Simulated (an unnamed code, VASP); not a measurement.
# Cross-check of ZrO2 between VASP and the unnamed code

Aim: how closely do two programs agree when they are given the same cell, functional and k mesh? The structure shown is the start of the unnamed-code relaxation below; VASP solves that cell, so the two are compared at the walk's first step.

Method: plane waves, with VASP 6.6.1 beside it; PBE, in the unnamed code.

## Step 1: The structure

It takes space group P4_2/nmc (No. 137, tetragonal). Conventional cell: a = 3.518 Å, b = 3.518 Å, c = 5.037 Å, α = 90.00°, β = 90.00°, γ = 90.00°. Nearest to O lie 4 Zr at 2.06 to 2.28 Å. Nearest to Zr lie 8 O at 2.06 to 2.28 Å. Farther neighbours and most contacts between anions are not listed.

## Step 2: unnamed code: relaxation, PBE

The unnamed code runs on its PAW soft_1 files.

The two programs are compared at the cell with which this relaxation starts, whose forces are those of its first step.

The input, input.yaml:

```yaml
crystal:
  lattice:
    - [3.5182154128, 0.0, 0.0]
    - [0.0, 3.5182154128, 0.0]
    - [0.0, 0.0, 5.0371458645]
  atoms:
    - { symbol: O, position: [0.0, 0.5, 0.2119525735] }
    - { symbol: O, position: [0.0, 0.5, 0.7119525735] }
    - { symbol: O, position: [0.5, 0.0, 0.2880474265] }
    - { symbol: O, position: [0.5, 0.0, 0.7880474265] }
    - { symbol: Zr, position: [0.0, 0.0, 0.0] }
    - { symbol: Zr, position: [0.5, 0.5, 0.5] }
kpoints:
  mp_grid: { grid: [8, 8, 6] }
hamiltonian:
  xc: pbe
  pseudopotentials: { kind: paw, paw: { folder: soft_1 } }
scf:
  occupations: { method: fixed }
output:
  forces: true
  stress: true
  eigenvalues: true
relax:
  adjacent_minimum: "off"
  f_tol: 0.001
  max_steps: 60
  cell: { stress_tol: 0.01, fix: [volume] }
```

Run with:

```console
> dft run input.yaml --threads 4 --pin off --max-ram 16384MiB --backend cpu --events-out ev --progress --plain --runs-dir out
```

Numbers of over 12 decimals in the logs are rounded to 6 here.

What it wrote:

```text
Engine: dft, aarch64-unknown-linux-gnu
Pseudopotentials: kind: paw
Pseudopotential: O, paw, valence charge 6, recommended cutoff 420 eV (normal), soft_1/O.paw
Pseudopotential: Zr, paw, valence charge 12, recommended cutoff 420 eV (normal), soft_1/Zr.paw
Functional definition: PBE
  parameter kappa = 0.804
  parameter beta = 0.066725
  exchange = pbe_x(kappa = kappa, mu = beta*pi^2/3)
  correlation = pbe_c(beta = beta)
Crystal: 6 atoms, lattice volume = 62.349 Å³
Basis set: ecut = 420 eV, 1245 PW (Γ), exchange–correlation on 48×48×72 points (8 copies of the dense FFT grid, shifted against one another)
Bands: 30, of which v1, the nominal top of the filled ones, is band 24 counted from 1 (23 counted from 0)
Symmetry: 16 space group operations
Space group: P42/nmc (ITA 137), of the structure as read, at distance tolerance 4.0e-5 Å
k-points: 60 of 384
Non-local potential: O, projectors of the file, l = 0: 2, l = 1: 2, l = 2: 1
Non-local potential: Zr, projectors of the file, l = 0: 3, l = 1: 2, l = 2: 2, l = 3: 1
PAW form: soft (Blöchl's): semilocal exchange-correlation on the pseudo side does not see the compensation charge
PAW one-centre angular grid: O, 110 points (default); XC on 64 Gauss nodes
PAW one-centre angular grid: Zr, 590 points (default); XC on 64 Gauss nodes
Initial density: superposition of atomic densities (chi_scale 0.1, normalization cell, long waves kept (reshape's long-wave potential 0.00 eV rms))
Initial wavefunctions: pseudopotential atomic-orbital guess
Functional: x = pbe(κ = 0.804, μ = 0.219515), c = pbe(β = 0.066725)
SCF iter   1: F=—  HF=-10647.822764 eV  |F-HF|=—  |Δ(HF+E_count)|=         —  Δρ=6.79e-2  dr2=2.70e0  ethr=3.10e-3  ⟨swp⟩=4.1  Hψ=6660  notcnv=0  defer=132
preconditioner: auto → Resta (q_TF=auto, 2.612 Å⁻¹)  ε∞=4.2  [insulator: Δε(μ)=4.539 eV  Ē_g=17.387 eV  n_scr=20 (ndim 8)  ℏωp=31.2 eV  f_vac=0.000  ε∞_Penn≈4.2]
SCF iter   2: F=—  HF=-10647.502165 eV  |F-HF|=—  |Δ(HF+E_count)|=   3.21e-1  Δρ=3.62e-2  dr2=5.86e-1  ethr=3.10e-3  ⟨swp⟩=2.0  Hψ=3197  notcnv=0  defer=153
SCF iter   3: F=—  HF=-10647.482045 eV  |F-HF|=—  |Δ(HF+E_count)|=   2.01e-2  Δρ=1.53e-2  dr2=1.70e-1  ethr=1.22e-3  ⟨swp⟩=2.1  Hψ=2539  notcnv=0  defer=208
SCF iter   4: F=—  HF=-10647.476167 eV  |F-HF|=—  |Δ(HF+E_count)|=   5.88e-3  Δρ=3.38e-3  dr2=6.38e-3  ethr=3.55e-4  ⟨swp⟩=2.0  Hψ=2757  notcnv=0  defer=239
SCF iter   5: F=—  HF=-10647.481977 eV  |F-HF|=—  |Δ(HF+E_count)|=   5.81e-3  Δρ=6.73e-4  dr2=2.12e-4  ethr=1.33e-5  ⟨swp⟩=2.0  Hψ=2514  notcnv=0  defer=240
SCF iter   6: F=—  HF=-10647.482385 eV  |F-HF|=—  |Δ(HF+E_count)|=   4.08e-4  Δρ=1.35e-4  dr2=6.48e-6  ethr=4.41e-7  ⟨swp⟩=2.4  Hψ=3072  notcnv=0  defer=226
SCF iter   7: F=—  HF=-10647.482378 eV  |F-HF|=—  |Δ(HF+E_count)|=   7.27e-6  Δρ=1.61e-5  dr2=7.26e-8  ethr=2.08e-10  ⟨swp⟩=9.9  Hψ=10840  notcnv=0
SCF iter   8: F=-10647.482378 eV  HF=-10647.482378 eV  |F-HF|=7.26e-9  |Δ(HF+E_count)|=   3.54e-7  Δρ=2.18e-6  dr2=1.55e-9  ethr=1.51e-10  ⟨swp⟩=3.6  Hψ=7252  notcnv=0
SCF 1 converged in 8 iterations: F = -10647.482378 eV  dr2 = 1.55e-9
  greatest PAW one-centre occupation: 0.998 electrons in one spin orbital (limit 2), on the Zr atom at site 5 (counted from 0), in its partial waves of l = 0
relax step   1: F+E_penalty+E_count = -10647.48237799 eV  Δ(F+E_penalty+E_count) = +0.000e0 eV  max|allowed force component| = 9.190e-2 eV/Å  Δτ_max = 0.0000 Å  P = +23.601 GPa  Ω = 62.349 Å³  fix = [volume]  reactions: volume +23.601 GPa  (8 SCF iters, dr2 threshold 1.00e-7 eV, accepted)
[...]
relax step   5: F+E_penalty+E_count = -10647.48731881 eV  Δ(F+E_penalty+E_count) = -3.524e-5 eV  max|allowed force component| = 1.725e-5 eV/Å  Δτ_max = 0.0005 Å  P = +22.455 GPa  Ω = 62.349 Å³  energy of the carried Pulay correction = -2.813e-17 eV  fix = [volume]  reactions: volume +22.455 GPa  (3 SCF iters, dr2 threshold 1.25e-7 eV, accepted)
[...]
relax step   6: F+E_penalty+E_count = -10647.48725976 eV  Δ(F+E_penalty+E_count) = +5.906e-5 eV  max|allowed force component| = 5.195e-5 eV/Å  Δτ_max = 0.0000 Å  P = +22.457 GPa  Ω = 62.349 Å³  fix = [volume]  reactions: volume +22.457 GPa  stress off target by 1.55e-2 GPa on what of the cell is left free  SCF on the basis re-selected at this cell (its energy is not comparable with the rows above)  (5 SCF iters)
[...]
relax step   7: F+E_penalty+E_count = -10647.48726000 eV  Δ(F+E_penalty+E_count) = -2.457e-7 eV  max|allowed force component| = 1.554e-5 eV/Å  Δτ_max = 0.0001 Å  P = +22.454 GPa  Ω = 62.349 Å³  energy of the carried Pulay correction = +5.804e-8 eV  fix = [volume]  reactions: volume +22.454 GPa  (4 SCF iters, dr2 threshold 5.98e-10 eV, accepted)
[...]
relax step   8: F+E_penalty+E_count = -10647.48726000 eV  Δ(F+E_penalty+E_count) = -1.273e-11 eV  max|allowed force component| = 1.697e-5 eV/Å  Δτ_max = 0.0000 Å  P = +22.454 GPa  Ω = 62.349 Å³  fix = [volume]  reactions: volume +22.454 GPa  stress off target by 2.08e-4 GPa on what of the cell is left free  SCF on the basis re-selected at this cell (its energy is not comparable with the rows above)  (5 SCF iters)
basis re-selected at this cell: Δ(F+E_penalty+E_count) = -1.273e-11 eV, ΔP = +0.000 GPa vs the last step (what re-selecting the basis moved, of the pressure what is left beyond the Pulay correction that the steps carried, after the strain that the cell walked since its last selection, with what the two solves' SCF thresholds leave and, on support functions, any second-order correction that the steps lacked; it is no  [...]
SCF converged after 5 iterations
Free energy (F): -10647.487260 eV
Harris-Foulkes:  -10647.487260 eV  (|F-HF|=1.82e-12)
Internal energy: -10647.487260 eV  (E = F + TS)
E sigma→0 (E₀):  -10647.487260 eV
Fermi energy:    12.589210 eV
--- Per-component energies (eV) ---
  E_band       = -81.640044
  E_kinetic    = 1324.420491
  E_local      = -2149.231855  (includes V_loc(G=0)·N_el)
  E_nonlocal   = 354.110577
  E_hartree    = 746.643058
  E_xc         = -603.626939
  E_vxc        = -741.533296  (∫ρ·V_xc dr)
  E_paw        = -6579.091382  (= ΣΔE_a)
  E_vpaw       = -362.695100  (= ΣTr[D̂ρ^β])
  E_aug_tail   = 0.003027  (compensation charges beyond the density's cutoff)
  E_ewald      = -3740.714236
  E_smearing   = -0.000000  (= −TS)
  E_closure    = -0.000000  (closes the sum)
  Σ components = -10647.487260   (vs F -10647.487260, Δ=0.00e0)
--- Forces (eV/Å), atoms counted from 1 ---
  atom   1  O      0.00000000    -0.00000000     0.00001697
  atom   2  O     -0.00000000     0.00000000     0.00001697
  atom   3  O     -0.00000000     0.00000000    -0.00001697
  atom   4  O      0.00000000    -0.00000000    -0.00001697
  atom   5  Zr     0.00000000    -0.00000000     0.00000000
  atom   6  Zr    -0.00000000     0.00000000     0.00000000
  max |Σ_I F_I| component: 2.08e-17 eV/Å
--- Stress (GPa, compression-positive) ---
       22.453961      -0.000000       0.000000
       -0.000000      22.453961       0.000000
        0.000000       0.000000      22.453649
  P = ⅓ Tr σ = 22.4539 GPa (224.539 kbar)
--- Band table (eV; the first three rows and the last of 60) ---
  k-point 0: bands = [... 20 lower, 12.3478, 12.3674, 12.3674, 12.3911, 16.6064, 17.1429, 17.2853, 18.0816, ... 2 higher]
  k-point 1: bands = [... 20 lower, 11.6660, 12.0532, 12.3936, 12.3936, 16.6882, 17.2571, 17.4311, 17.9598, ... 2 higher]
  k-point 2: bands = [... 20 lower, 11.9903, 11.9903, 12.4411, 12.4411, 16.9213, 17.5240, 17.6489, 17.6766, ... 2 higher]
  k-point 59: bands = [... 20 lower, 11.2579, 11.2579, 12.5892, 12.5892, 17.9527, 17.9527, 18.0624, 18.0624, ... 2 higher]
--- Relaxed structure (6 steps of the walk, 6 accepted, 2 SCFs on fresh bases) ---
  F+E_penalty+E_count = -10647.48726000 eV   max|allowed force component| = 1.697e-5 eV/Å   (the final SCF, on the basis selected at the relaxed cell)
  cell:  # Å, volume = 62.3490 Å³
    - [3.522383, 0, 0]
    - [0, 3.522383, 0]
    - [0, 0, 5.025232]
  atoms:
    - { symbol: O, position: [0, 0.5, 0.217415] }
    - { symbol: O, position: [0, 0.5, 0.717415] }
    - { symbol: O, position: [0.5, 0, 0.282585] }
    - { symbol: O, position: [0.5, 0, 0.782585] }
    - { symbol: Zr, position: [0, 0, 0] }
    - { symbol: Zr, position: [0.5, 0.5, 0.5] }
```

The job ended after 15 s (4 threads of Arm Neoverse V1, shared host; peak memory 0.42 GiB).

The column dr2 measures how far the density is from self-consistency, as an energy; F and HF (Harris–Foulkes) agree once it is small.

## Step 3: VASP: single point, PBE, start cell, pair 1

The same cell, functional and mesh now go to VASP, with its own data sets.

Lines of VASP's logs that name or quote its potential files are left out.

The input, INCAR:

```
SYSTEM = ZrO2
PREC = Accurate
ENCUT = 520
EDIFF = 1E-06
NELM = 120
ISMEAR = 0
SIGMA = 0.01
LREAL = .FALSE.
ALGO = Normal
GGA = PE
NBANDS = 30
LASPH = .TRUE.
LORBIT = 11
LWAVE = .FALSE.
LCHARG = .FALSE.
ISIF = 2
GGA_COMPAT = .FALSE.
EFERMI = MIDGAP
KPAR = 2
```

The input, POSCAR:

```
ZrO2
1.0
    3.5182150000      0.0000000000      0.0000000000
    0.0000000000      3.5182150000      0.0000000000
    0.0000000000      0.0000000000      5.0371460000
O Zr
4 2
Direct
    0.0000000000      0.5000001421      0.2119525620
    0.0000000000      0.5000001421      0.7119525620
    0.5000001421      0.0000000000      0.2880474380
    0.5000001421      0.0000000000      0.7880474380
    0.0000000000      0.0000000000      0.0000000000
    0.5000001421      0.5000001421      0.5000000000
```

The input, KPOINTS:

```
Automatic mesh
0
Gamma
8 8 6
0 0 0
```

Potentials, in the order of the species: O and Zr_sv (PBE family, release 64).

Run with:

```console
> mpirun -np 2 vasp_std
```

What it wrote:

```text
[banner, memory and clock lines left out]
running    2 mpi-ranks, on    1 nodes
 distrk:  each k-point on    1 cores,    2 groups
 distr:  one band on    1 cores,    1 groups

 POSCAR found type information on POSCAR O Zr
 POSCAR found :  2 types and       6 ions
 LDA part: xc-table for (Slater+PW92), standard interpolation
 POSCAR, INCAR and KPOINTS ok, starting setup
 FFT: planning ... GRIDC
 FFT: planning ... GRID_SOFT
 FFT: planning ... GRID
 WAVECAR not read
 entering main loop
       N       E                     dE             d eps       ncg     rms          rms(c)
DAV:   1     0.449664660818E+03    0.44966E+03   -0.27961E+04  3600   0.165E+03
DAV:   2    -0.394513664487E+02   -0.48912E+03   -0.47223E+03  4694   0.445E+02
DAV:   3    -0.674837608446E+02   -0.28032E+02   -0.27903E+02  5298   0.103E+02
DAV:   4    -0.689299244251E+02   -0.14462E+01   -0.14446E+01  5258   0.187E+01
DAV:   5    -0.689584696456E+02   -0.28545E-01   -0.28543E-01  4704   0.255E+00    0.410E+01
DAV:   6    -0.567328484631E+02    0.12226E+02   -0.61041E+01  4258   0.511E+01    0.174E+01
DAV:   7    -0.568966468111E+02   -0.16380E+00   -0.40573E+00  5100   0.116E+01    0.964E+00
DAV:   8    -0.568925921463E+02    0.40547E-02   -0.41772E-01  4474   0.471E+00    0.934E-01
DAV:   9    -0.568828101749E+02    0.97820E-02   -0.11773E-01  4484   0.186E+00    0.514E-01
DAV:  10    -0.568833586594E+02   -0.54848E-03   -0.23041E-02  4044   0.119E+00    0.335E-01
DAV:  11    -0.568831454215E+02    0.21324E-03   -0.31176E-03  4214   0.431E-01    0.134E-01
DAV:  12    -0.568831346502E+02    0.10771E-04   -0.24730E-04  4430   0.111E-01    0.249E-02
DAV:  13    -0.568831380992E+02   -0.34490E-05   -0.27004E-05  4978   0.347E-02    0.130E-02
DAV:  14    -0.568831383973E+02   -0.29811E-06   -0.95108E-07  2626   0.689E-03
   1 F= -.56883138E+02 E0= -.56883138E+02  d E =0.000000E+00
```

From OUTCAR (step 3):

```text
ion  position               nearest neighbor table
   1  0.000  0.500  0.212-   5 2.06   5 2.06   6 2.28   6 2.28
   2  0.000  0.500  0.712-   6 2.06   6 2.06   5 2.28   5 2.28
   3  0.500  0.000  0.288-   6 2.06   6 2.06   5 2.28   5 2.28
   4  0.500  0.000  0.788-   5 2.06   5 2.06   6 2.28   6 2.28
   5  0.000  0.000  0.000-   1 2.06   4 2.06   4 2.06   1 2.06   3 2.28   2 2.28   3 2.28   2 2.28
                             6 3.54   6 3.54   6 3.54   6 3.54   6 3.54   6 3.54   6 3.54   6 3.54
   6  0.500  0.500  0.500-   2 2.06   3 2.06   3 2.06   2 2.06   1 2.28   4 2.28   1 2.28   4 2.28
                             5 3.54   5 3.54   5 3.54   5 3.54   5 3.54   5 3.54   5 3.54   5 3.54

  LATTYP: Found a simple tetragonal cell.
 ALAT       =     3.5182150000
 C/A-ratio  =     1.4317334216

 Subroutine GETGRP returns: Found 16 space group operations
 (whereof  8 operations were pure point group operations)

The static configuration has the point symmetry D_2d.
 The point group associated with its full space group is D_4h.

 Found     60 irreducible k-points:

   k-points           NKPTS =     60   k-points in BZ     NKDIM =     60   number of bands    NBANDS=     30

   dimension x,y,z NGX =    28 NGY =   28 NGZ =   40
   dimension x,y,z NGXF=    56 NGYF=   56 NGZF=   80

   ENCUT  =  520.0 eV  38.22 Ry    6.18 a.u.   6.54  6.54  9.37*2*pi/ulx,y,z

   NELECT =      48.0000    total number of electrons

 k-points in reciprocal lattice and weights: Automatic mesh
   0.00000000  0.00000000  0.00000000       0.003
   0.12500000  0.00000000  0.00000000       0.010
   0.25000000  0.00000000  0.00000000       0.010
   0.37500000  0.00000000  0.00000000       0.010
   0.50000000  0.00000000  0.00000000       0.005
   0.12500000  0.12500000  0.00000000       0.010
   0.25000000  0.12500000  0.00000000       0.021
   0.37500000  0.12500000  0.00000000       0.021
   0.50000000  0.12500000  0.00000000       0.010
[...]
0.50000000  0.37500000  0.50000000       0.010
   0.50000000  0.50000000  0.50000000       0.003

 average (electrostatic) potential at core
       1 -66.0424       2 -66.0424       3 -66.0424       4 -66.0424       5 -74.7223
       6 -74.7223

 E-fermi :   9.4020

 k-point     1 :       0.0000    0.0000    0.0000
  band No.  band energies     occupation
    ...
     20       6.0456      2.00000
     21       6.9807      2.00000
     22       7.1685      2.00000
     23       7.1685      2.00000
     24       7.1959      2.00000
     25      11.4528      0.00000
     26      12.0102      0.00000
     27      12.3310      0.00000
     28      12.9242      0.00000
     29      14.4016      0.00000
    ...

 k-point     2 :       0.1250    0.0000    0.0000
  band No.  band energies     occupation
    ...
     20       6.0460      2.00000
     21       6.7404      2.00000
     22       6.8407      2.00000
     23       7.2157      2.00000
     24       7.2338      2.00000
     25      11.7548      0.00000
     26      12.1356      0.00000
     27      12.3053      0.00000
     28      12.9356      0.00000
     29      14.4771      0.00000
    ...

 k-point     3 :       0.2500    0.0000    0.0000
  band No.  band energies     occupation
    ...
     20       5.7485      2.00000
     21       6.1577      2.00000
     22       6.5860      2.00000
     23       7.1638      2.00000
     24       7.2948      2.00000
     25      12.1981      0.00000
     26      12.2258      0.00000
     27      12.3340      0.00000
     28      12.9696      0.00000
     29      14.7816      0.00000
    ...

  Total        9.4646769      9.4646769      9.2622375      0.0000000      0.0000000      0.0000000
  in kB      243.2131677    243.2131677    238.0110956      0.0000000      0.0000000      0.0000000
  external PRESSURE =     241.4791436 kB  Pullay stress =       0.0000000 kB

  energy-cutoff  :      520.00
  volume of cell :       62.35
      direct lattice vectors                 reciprocal lattice vectors
     3.518215000  0.000000000  0.000000000     0.284235045  0.000000000  0.000000000
     0.000000000  3.518215000  0.000000000     0.000000000  0.284235045  0.000000000
     0.000000000  0.000000000  5.037146000     0.000000000  0.000000000  0.198525117

 POSITION                                       TOTAL-FORCE (eV/Angst)
 -----------------------------------------------------------------------------------
      0.00000      1.75911      1.06764        -0.000000      0.000000      0.115727
      0.00000      1.75911      3.58621         0.000000      0.000000      0.115727
      1.75911      0.00000      1.45094         0.000000      0.000000     -0.115727
      1.75911      0.00000      3.96951        -0.000000      0.000000     -0.115727
      0.00000      0.00000      0.00000        -0.000000      0.000000      0.000000
      1.75911      1.75911      2.51857         0.000000      0.000000      0.000000
 -----------------------------------------------------------------------------------
    total drift:                               -0.001911     -0.001911      0.000000

  FREE ENERGIE OF THE ION-ELECTRON SYSTEM (eV)
  ---------------------------------------------------
  free  energy   TOTEN  =       -56.8831383973 eV

  energy  without entropy=      -56.8831383973  energy(sigma->0) =      -56.88313840

 total charge
# of ion       s       p       d       tot
------------------------------------------
    1        1.570   3.578   0.000   5.147
    2        1.570   3.578   0.000   5.147
    3        1.570   3.578   0.000   5.147
    4        1.570   3.578   0.000   5.147
    5        2.188   6.073   1.448   9.710
    6        2.188   6.073   1.448   9.710
--------------------------------------------------
tot         10.655  26.457   2.897  40.009

[... 3 further parts left out ...]
```

The run ends at a pressure of 24.15 GPa, with forces up to 0.12 eV/Å.

## Step 4: Differences

Known differences besides the potentials themselves: fixed occupations in the unnamed code, narrow Gaussian smearing in VASP; the cutoff is 420 eV in the unnamed code and 520 eV in VASP. Total energies have different zeros and are not compared.

Forces (eV/Å; atoms numbered as in POSCAR):

```
atom       unnamed x, y, z          VASP x, y, z
  O1   0.000, 0.000, 0.092   0.000, 0.000, 0.116
  O2   0.000, 0.000, 0.092   0.000, 0.000, 0.116
  O3  0.000, 0.000, -0.092  0.000, 0.000, -0.116
  O4  0.000, 0.000, -0.092  0.000, 0.000, -0.116
 Zr5   0.000, 0.000, 0.000   0.000, 0.000, 0.000
 Zr6   0.000, 0.000, 0.000   0.000, 0.000, 0.000
```

The forces differ by 11 meV/Å r.m.s., which is 20.6 % of the r.m.s. force of 0.055 eV/Å (both taken over all components).

## Step 5: unnamed code: relaxation, PBE

The two programs are compared at the cell with which this relaxation starts, whose forces are those of its first step. The cell compared in this pair holds 63.73 Å³, against 62.35 Å³ for the pair before.

The structure compared here is the start of the unnamed-code relaxation; VASP solves that cell, so the two are compared at the walk's first step.

input.yaml, the sections that differ from step 2:

```yaml
crystal:
  lattice:
    - [3.5393561011, 0.0, 0.0]
    - [0.0, 3.5393561011, 0.0]
    - [0.0, 0.0, 5.087754872]
  atoms:
    - { symbol: O, position: [0.0, 0.5, 0.2068277746] }
    - { symbol: O, position: [0.0, 0.5, 0.7068277746] }
    - { symbol: O, position: [0.5, 0.0, 0.2931722254] }
    - { symbol: O, position: [0.5, 0.0, 0.7931722254] }
    - { symbol: Zr, position: [0.0, 0.0, 0.0] }
    - { symbol: Zr, position: [0.5, 0.5, 0.5] }
# kpoints, hamiltonian, scf, output, relax: as in step 2
```

Run with:

```console
> dft run input.yaml --threads 4 --pin off --max-ram 16384MiB --backend cpu --events-out ev --progress --plain --runs-dir out
```

What it wrote:

```text
[...]
Crystal: 6 atoms, lattice volume = 63.735 Å³
Basis set: ecut = 420 eV, 1253 PW (Γ), exchange–correlation on 48×48×72 points (8 copies of the dense FFT grid, shifted against one another)
Bands: 30, of which v1, the nominal top of the filled ones, is band 24 counted from 1 (23 counted from 0)
Symmetry: 16 space group operations
[...]
k-points: 60 of 384
[...]
cell:  # Å, volume = 63.7345 Å³
    - [3.544086, 0, 0.0]
    - [0, 3.544086, 0.0]
    - [0.0, 0.0, 5.074185]
  atoms:
    - { symbol: O, position: [0, 0.5, 0.211953] }
    - { symbol: O, position: [0, 0.5, 0.711953] }
    - { symbol: O, position: [0.5, 0, 0.288047] }
    - { symbol: O, position: [0.5, 0, 0.788047] }
    - { symbol: Zr, position: [0, 0, 0] }
    - { symbol: Zr, position: [0.5, 0.5, 0.500000] }
[key lines of the parts left out:]
SCF converged after 5 iterations
Free energy (F): -10647.656159 eV
Fermi energy:    12.154739 eV
P = ⅓ Tr σ = 16.7215 GPa (167.215 kbar)
```

Wall time 15 s (4 threads of Arm Neoverse V1, shared host); peak memory 0.42 GiB.

[end of part 1 of 2]

[Lines on the potential files, build, host, timing and source positions are cut from VASP's logs without a mark.]

[Logs are printed without paths, hosts, clocks, repeated set-up lines and the standing remarks that a program may print on its own settings, such as how far it seeks lower states.]

[Hosts, paths, dates, database ids (printed as entryN), source tags and the programs' standing remarks are cut or masked in the printed files.]

[VASP runs that did not converge can be left out without a line of their own.]
